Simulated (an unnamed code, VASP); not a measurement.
**VBrO in two plane-wave programs**

One calculation is typed for both programs; each brings its own data sets and cutoff. How far apart do they land? The cell is taken from a series of runs on this material, whose earlier steps may have relaxed, scaled, displaced or heated it; both programs get it as it stands.

Calculated with the unnamed code; plane waves, with VASP 6.6.1 beside it; electric field gradients at PBE, DFT+U and electric field gradients at PBE.

## (1) Starting point

Symmetry: Pmmn, No. 59, orthorhombic system. The conventional cell has a = 3.380 Å, b = 3.775 Å, c = 8.425 Å, α = 90.00°, β = 90.00°, γ = 90.00°. Br has 2 V at 2.53 Å nearest. Nearest to V lie 4 O at 1.97 to 2.07 Å and 2 Br at 2.53 Å. Nearest to O lie 4 V at 1.97 to 2.07 Å. Farther neighbours and most contacts between anions are not listed.

## (2) the unnamed code: electric field gradients, PBE, DFT+U

The unnamed code runs on its default PAW (the set named soft_2) files.

Field gradients test the density near the nuclei, where the PAW reconstruction matters most.

Input file input.yaml:

```yaml
crystal:
  lattice:
    - [3.38, 0.0, 0.0]
    - [0.0, 3.775, 0.0]
    - [0.0, 0.0, 8.425]
  atoms:
    - { symbol: Br, position: [0.5, 0.0, 0.672] }
    - { symbol: Br, position: [0.0, 0.5, 0.328] }
    - { symbol: V, position: [0.0, 0.0, 0.896], spin: 2.0 }
    - { symbol: V, position: [0.5, 0.5, 0.104], spin: 2.0 }
    - { symbol: O, position: [0.5, 0.0, 0.037] }
    - { symbol: O, position: [0.0, 0.5, 0.963] }
magnetization:
  spin_polarized: true
kpoints:
  mp_grid: { grid: [5, 5, 2] }
scf:
  lower_state_search: "off"
  occupations: { method: fermi_dirac, width: 0.01 }
hamiltonian:
  xc: pbe
  hubbard: [{ species: V, l: d, u_eff: 3 }]
output:
  efg:
    contact_densities: true
    quadrupole_moments_barn: { Br: 0.2579, V: -0.052, O: -0.02558 }
  forces: true
  eigenstates:
    nscf_kmesh: { grid: [5, 5, 2] }
    top_band: c56
    magnetocrystalline_anisotropy:
      directions:
        - [1, 0, 0]
        - [0, 1, 0]
        - [0, 0, 1]
        - [1, 1, 0]
        - [1, 0, 1]
        - [0, 1, 1]
        - [1, 1, 1]
  write_density: true
  write_potential: true
  elf: true
  volumetric_format: npy
```

The run is started by

```sh
> dft run input.yaml --threads 2 --pin off --max-ram 5120MiB --backend cpu --events-out ev --progress --plain --runs-dir out
```

Numbers of over 12 decimals in the logs are rounded to 6 here.

Log:

```text
Br: projections on atomic orbitals take those of the free atom [Ar 3d10] 4s2 4p5, of charge +0.00 (hamiltonian.pseudopotentials.projection_atoms); the dataset's partial waves leave at most 2.8e-6 of an orbital's norm unspanned inside its sphere
V: projections on atomic orbitals take those of the free atom [Ne] 3s2 3p6 3d3 4s2, of charge +0.00 (hamiltonian.pseudopotentials.projection_atoms); the dataset's partial waves leave at most 5.8e-7 of an orbital's norm unspanned inside its sphere
O: projections on atomic orbitals take those of the free atom [He] 2s2 2p4, of charge +0.00 (hamiltonian.pseudopotentials.projection_atoms); the dataset's partial waves leave at most 1.9e-8 of an orbital's norm unspanned inside its sphere
Engine: dft, aarch64-unknown-linux-gnu
Pseudopotentials: kind: paw
Pseudopotential: Br, paw, valence charge 7, recommended cutoff 420 eV (normal), Br.paw
Pseudopotential: V, paw, valence charge 13, recommended cutoff 420 eV (normal), V.paw
Pseudopotential: O, paw, valence charge 6, recommended cutoff 420 eV (normal), O.paw
Functional definition: PBE
  parameter kappa = 0.804
  parameter beta = 0.066725
  exchange = pbe_x(kappa = kappa, mu = beta*pi^2/3)
  correlation = pbe_c(beta = beta)
Crystal: 6 atoms, lattice volume = 107.499 Å³
Basis set: ecut = 420 eV, 2099 PW (Γ), exchange–correlation on 48×54×120 points (8 copies of the dense FFT grid, shifted against one another)
Bands: 34, of which v1, the nominal top of the filled ones, is band 26 counted from 1 (25 counted from 0)
Symmetry: 8 space group operations
Space group: Pmmn (ITA 59), of the structure as read, at distance tolerance 4.8e-5 Å
Magnetic group: BNS 59.405 (UNI 503), of the structure as read, at distance tolerance 4.8e-5 Å
k-points: 18 of 50
Non-local potential: Br, projectors of the file, l = 0: 2, l = 1: 2, l = 2: 2
Non-local potential: V, projectors of the file, l = 0: 3, l = 1: 2, l = 2: 3, l = 3: 1
Non-local potential: O, projectors of the file, l = 0: 2, l = 1: 2, l = 2: 1
PAW form: soft (Blöchl's): semilocal exchange-correlation on the pseudo side does not see the compensation charge
PAW one-centre angular grid: Br, 110 points (default); XC on 64 Gauss nodes
PAW one-centre angular grid: V, 590 points (default); XC on 64 Gauss nodes
PAW one-centre angular grid: O, 110 points (default); XC on 64 Gauss nodes
Initial density: superposition of atomic densities (chi_scale 0.1, normalization cell, long waves kept (reshape's long-wave potential 0.07 eV rms))
Starting moments: Σ|m| = 4 μB on 2 of 6 sites
Initial wavefunctions: pseudopotential atomic-orbital guess
Functional: x = pbe(κ = 0.804, μ = 0.219515), c = pbe(β = 0.066725)
SCF iter   1: F=—  HF=-12526.239874 eV  |F-HF|=—  |Δ(HF+E_count)|=         —  Δρ=6.79e-2 (↑6.79e-2 ↓2.83e-2)  dr2=1.82e1  dr2_m=7.05e-1  M=4.000 μB ∫|m|=5.938 μB  β_m=1.00  ethr=3.10e-3  ⟨swp⟩=6.8  Hψ=5130  notcnv=0
preconditioner: auto → Kerker (q_TF=auto, 2.417 Å⁻¹)  [metal: Δε(μ)=0.014 eV  Ē_g=8.237 eV  σ=0.010 eV  W_gap=0.33  n_scr=26 (ndim 8)  ℏωp=21.5 eV  f_vac=0.034  D(μ)=7.77/eV (n_scr^D=78)]
spin=Collinear: Kerker preconditioning applied to the charge; magnetization (m = ρ↑ − ρ↓) channel mixes plain (no charge-response kernel on spin).
SCF iter   2: F=—  HF=-12525.600974 eV  |F-HF|=—  |Δ(HF+E_count)|=   6.39e-1  Δρ=1.88e-2 (↑1.88e-2 ↓1.67e-2)  dr2=2.65e0  dr2_m=7.65e-2  M=4.000 μB ∫|m|=5.431 μB  β_m=0.30  ethr=3.10e-3  ⟨swp⟩=3.0  Hψ=2716  notcnv=0  defer=61
SCF iter   3: F=—  HF=-12525.851944 eV  |F-HF|=—  |Δ(HF+E_count)|=   2.51e-1  Δρ=1.81e-2 (↑1.81e-2 ↓1.16e-2)  dr2=1.15e0  dr2_m=9.68e-2  M=4.000 μB ∫|m|=5.196 μB  β_m=0.30  ethr=3.10e-3  ⟨swp⟩=2.0  Hψ=1413  notcnv=0  defer=61
SCF iter   4: F=—  HF=-12526.012376 eV  |F-HF|=—  |Δ(HF+E_count)|=   1.60e-1  Δρ=1.38e-2 (↑1.38e-2 ↓8.30e-3)  dr2=1.56e-1  dr2_m=9.39e-2  M=4.000 μB ∫|m|=4.952 μB  β_m=0.30  ethr=2.21e-3  ⟨swp⟩=3.0  Hψ=2317  notcnv=0  defer=64
SCF iter   5: F=—  HF=-12526.231909 eV  |F-HF|=—  |Δ(HF+E_count)|=   2.20e-1  Δρ=1.32e-2 (↑1.32e-2 ↓6.33e-3)  dr2=9.30e-2  dr2_m=8.54e-2  M=4.000 μB ∫|m|=4.838 μB  β_m=0.30  ethr=3.00e-4  ⟨swp⟩=2.0  Hψ=1888  notcnv=0  defer=64
SCF iter   6: F=—  HF=-12526.449362 eV  |F-HF|=—  |Δ(HF+E_count)|=   2.17e-1  Δρ=1.55e-2 (↑1.55e-2 ↓6.60e-3)  dr2=7.30e-2  dr2_m=1.05e-1  M=4.000 μB ∫|m|=4.703 μB  β_m=0.30  ethr=1.79e-4  ⟨swp⟩=2.7  Hψ=2000  notcnv=0  defer=64
SCF iter   7: F=—  HF=-12526.691517 eV  |F-HF|=—  |Δ(HF+E_count)|=   2.42e-1  Δρ=8.56e-3 (↑8.56e-3 ↓7.61e-3)  dr2=1.29e-2  dr2_m=6.17e-2  M=4.000 μB ∫|m|=4.619 μB  β_m=0.30  ethr=1.40e-4  ⟨swp⟩=2.8  Hψ=2427  notcnv=0  defer=68
SCF iter   8: F=—  HF=-12526.851387 eV  |F-HF|=—  |Δ(HF+E_count)|=   1.60e-1  Δρ=7.87e-3 (↑5.20e-3 ↓7.87e-3)  dr2=1.08e-2  dr2_m=3.88e-2  M=4.000 μB ∫|m|=4.533 μB  β_m=0.30  ethr=2.49e-5  ⟨swp⟩=2.6  Hψ=2507  notcnv=0  defer=69
SCF iter   9: F=—  HF=-12526.941546 eV  |F-HF|=—  |Δ(HF+E_count)|=   9.02e-2  Δρ=5.75e-3 (↑4.96e-3 ↓5.75e-3)  dr2=1.45e-3  dr2_m=2.77e-2  M=4.000 μB ∫|m|=4.453 μB  β_m=0.30  ethr=2.08e-5  ⟨swp⟩=2.6  Hψ=2356  notcnv=0  defer=78
Mixer restart at iter 9: flushing history
spin-set hold released at iteration 9 (site moments contracting): the magnetisation degrees of freedom join the quasi-Newton model from the next iteration; the mixer history was flushed
SCF iter  10: F=—  HF=-12526.998052 eV  |F-HF|=—  |Δ(HF+E_count)|=   5.65e-2  Δρ=4.61e-3 (↑4.61e-3 ↓4.32e-3)  dr2=2.31e-3  dr2_m=1.92e-2  M=4.000 μB ∫|m|=4.394 μB  β_m=0.63  ethr=2.78e-6  ⟨swp⟩=2.2  Hψ=2395  notcnv=0  defer=81
SCF iter  11: F=—  HF=-12527.080600 eV  |F-HF|=—  |Δ(HF+E_count)|=   8.25e-2  Δρ=2.15e-3 (↑1.10e-3 ↓2.15e-3)  dr2=6.28e-3  dr2_m=8.73e-4  M=4.000 μB ∫|m|=4.218 μB  β_m=0.61  ethr=2.78e-6  ⟨swp⟩=3.6  Hψ=2948  notcnv=0  defer=81
SCF iter  12: F=—  HF=-12527.080379 eV  |F-HF|=—  |Δ(HF+E_count)|=   2.21e-4  Δρ=1.06e-3 (↑1.06e-3 ↓5.01e-4)  dr2=7.74e-4  dr2_m=5.25e-4  M=4.000 μB ∫|m|=4.199 μB  β_m=0.80  ethr=2.78e-6  ⟨swp⟩=2.5  Hψ=2381  notcnv=0  defer=83
SCF iter  13: F=—  HF=-12527.080974 eV  |F-HF|=—  |Δ(HF+E_count)|=   5.96e-4  Δρ=3.30e-4 (↑3.30e-4 ↓2.53e-4)  dr2=1.26e-4  dr2_m=6.67e-5  M=4.000 μB ∫|m|=4.186 μB  β_m=0.90  ethr=1.49e-6  ⟨swp⟩=2.1  Hψ=1981  notcnv=0  defer=83
SCF iter  14: F=—  HF=-12527.081088 eV  |F-HF|=—  |Δ(HF+E_count)|=   1.13e-4  Δρ=7.37e-5 (↑7.37e-5 ↓2.83e-5)  dr2=2.68e-5  dr2_m=1.04e-6  M=4.000 μB ∫|m|=4.178 μB  β_m=0.95  ethr=2.43e-7  ⟨swp⟩=2.1  Hψ=1990  notcnv=0  defer=83
SCF iter  15: F=—  HF=-12527.081088 eV  |F-HF|=—  |Δ(HF+E_count)|=   3.50e-7  Δρ=1.50e-5 (↑1.41e-5 ↓1.50e-5)  dr2=5.66e-6  dr2_m=5.92e-8  M=4.000 μB ∫|m|=4.177 μB  β_m=0.98  ethr=5.16e-8  ⟨swp⟩=2.2  Hψ=1670  notcnv=0  defer=83
SCF iter  16: F=—  HF=-12527.081088 eV  |F-HF|=—  |Δ(HF+E_count)|=   2.45e-7  Δρ=1.24e-5 (↑1.24e-5 ↓9.75e-6)  dr2=9.15e-7  dr2_m=1.19e-8  M=4.000 μB ∫|m|=4.178 μB  β_m=0.99  ethr=1.09e-8  ⟨swp⟩=2.1  Hψ=1568  notcnv=0  defer=83
SCF iter  17: F=—  HF=-12527.081088 eV  |F-HF|=—  |Δ(HF+E_count)|=   9.88e-8  Δρ=6.02e-6 (↑6.02e-6 ↓4.79e-6)  dr2=3.01e-7  dr2_m=7.42e-9  M=4.000 μB ∫|m|=4.178 μB  β_m=0.96  ethr=1.76e-9  ⟨swp⟩=2.5  Hψ=2003  notcnv=0  defer=83
SCF iter  18: F=-12527.081088 eV  HF=-12527.081088 eV  |F-HF|=1.36e-8  |Δ(HF+E_count)|=   2.76e-8  Δρ=3.11e-6 (↑3.11e-6 ↓1.74e-6)  dr2=3.94e-8  dr2_m=9.68e-10  M=4.000 μB ∫|m|=4.178 μB  ethr=1.92e-10  ⟨swp⟩=14.8  Hψ=8249  notcnv=0
SCF 1 converged in 18 iterations: F = -12527.081088 eV  dr2 = 3.94e-8
  greatest PAW one-centre occupation: 1.000 electrons in one spin orbital (limit 2), on the V atom at site 3 (counted from 0), in its partial waves of l = 0
NSCF: frozen V_eff on 18 k-points
Magnetocrystalline anisotropy: 0 of 18 k-points coupled
Magnetocrystalline anisotropy: 18 of 18 k-points coupled
SCF converged after 18 iterations
Magnetization: 4.0000 μB (28.0000 up, 24.0000 down)
Absolute magnetization: 4.1776 μB (∫|ρ↑−ρ↓|, with the PAW one-centre terms)
Spin contamination: 0.0271 ħ² per cell (⟨S²⟩ above its minimum at these occupations)
Per-site moments (μB) at R_I (Å): [(-0.018603, 1.044987), (-0.018603, 1.044987), (1.537482, 0.812666), (1.537482, 0.812666), (-0.00593167, 0.812666), (-0.00593167, 0.812666)]
Free energy (F): -12527.081088 eV
Harris-Foulkes:  -12527.081088 eV  (|F-HF|=1.36e-8)
Internal energy: -12527.081088 eV  (E = F + TS)
E sigma→0 (E₀):  -12527.081088 eV
Fermi energy:    7.311357 eV
--- Per-component energies (eV) ---
  E_band       = -585.496791
  E_kinetic    = 1287.555022
  E_local      = -7069.701038  (includes V_loc(G=0)·N_el)
  E_nonlocal   = 148.796071
  E_hartree    = 3132.620708
  E_xc         = -936.097815
  E_vxc        = -724.193753  (∫ρ·V_xc dr)
  E_hubbard    = 3.260410  (on-site DFT+U / exact-exchange correction)
  E_vhub       = -3.458281  (the Hubbard potential's part of the band-sum identity)
  E_paw        = -7036.127833  (= ΣΔE_a)
  E_vpaw       = -489.751392  (= ΣTr[D̂ρ^β])
  E_aug_tail   = 0.005537  (compensation charges beyond the density's cutoff)
  E_ewald      = -2057.392150
  E_smearing   = -0.000000  (= −TS)
  E_closure    = -0.000000  (closes the sum)
  Σ components = -12527.081088   (vs F -12527.081088, Δ=0.00e0)
--- Forces (eV/Å), atoms counted from 1 ---
  atom   1  Br    -0.00000000     0.00000000    -0.05163175
  atom   2  Br     0.00000000     0.00000000     0.05163175
  atom   3  V      0.00000000     0.00000000    -0.81858898
  atom   4  V      0.00000000     0.00000000     0.81858898
  atom   5  O     -0.00000000     0.00000000     0.31953472
  atom   6  O      0.00000000     0.00000000    -0.31953472
  max |Σ_I F_I| component: 6.06e-28 eV/Å
--- PAW observables at the nuclei: V_zz in 10²¹ V/m², potentials from the cell's mean, atoms counted from 1 ---
  atom   1  Br V_zz =   -14.304419   η = 0.4054   by run symmetry: allowed   C_q = -89.2023 MHz
            electrostatic potential = -4908.734144 V   contact ρ = 293242.507770 e/Å³   contact ρ_s (e/Å³): all electrons +0.292403, valence +0.325348
  atom   2  Br V_zz =   -14.304419   η = 0.4054   by run symmetry: allowed   C_q = -89.2023 MHz
            electrostatic potential = -4908.734144 V   contact ρ = 293242.507770 e/Å³   contact ρ_s (e/Å³): all electrons +0.292403, valence +0.325348
  atom   3  V  V_zz =    -6.483716   η = 0.5927   by run symmetry: allowed   C_q = +8.1523 MHz
            electrostatic potential = -2688.116960 V   contact ρ = 66000.670020 e/Å³   contact ρ_s (e/Å³): all electrons -1.031806, valence +2.132203
  atom   4  V  V_zz =    -6.483716   η = 0.5927   by run symmetry: allowed   C_q = +8.1523 MHz
            electrostatic potential = -2688.116960 V   contact ρ = 66000.670020 e/Å³   contact ρ_s (e/Å³): all electrons -1.031806, valence +2.132203
  atom   5  O  V_zz =    +1.720635   η = 0.5212   by run symmetry: allowed   C_q = -1.0643 MHz
            electrostatic potential = -622.092170 V   contact ρ = 2156.216005 e/Å³   contact ρ_s (e/Å³): all electrons -0.203632, valence -0.209983
  atom   6  O  V_zz =    +1.720635   η = 0.5212   by run symmetry: allowed   C_q = -1.0643 MHz
            electrostatic potential = -622.092170 V   contact ρ = 2156.216005 e/Å³   contact ρ_s (e/Å³): all electrons -0.203632, valence -0.209983
--- Band table (eV; the first three rows and the last of 36) ---
  k-point 0 ↑: bands = [... 22 lower, 5.0862, 5.2380, 5.3051, 5.3983, 5.7461, 6.2886, 8.9985, 9.2641, ... 4 higher]
  k-point 1 ↑: bands = [... 22 lower, 5.0828, 5.3051, 5.4084, 5.4090, 5.5719, 6.1849, 8.9168, 9.3478, ... 4 higher]
  k-point 2 ↑: bands = [... 22 lower, 4.9631, 4.9977, 5.1571, 5.6810, 5.9373, 6.2361, 8.4632, 8.6577, ... 4 higher]
  k-point 17 ↓: bands = [... 22 lower, 4.6290, 4.6436, 9.1535, 9.1714, 10.2053, 10.4105, 10.6775, 10.7507, ... 4 higher]
Occupation matrices written to <dir>
```

Run time: 71 s. Hardware: 2 threads of Arm Neoverse V1, shared host; peak memory 0.57 GiB.

(Continued in part 2 of 3.)

[Lines on the potential files, build, host, timing and source positions are cut from VASP's logs without a mark.]

[Logs are printed without paths, hosts, clocks, repeated set-up lines and the standing remarks that a program may print on its own settings, such as how far it seeks lower states.]

[Hosts, paths, dates, database ids (printed as entryN), source tags and the programs' standing remarks are cut or masked in the printed files.]
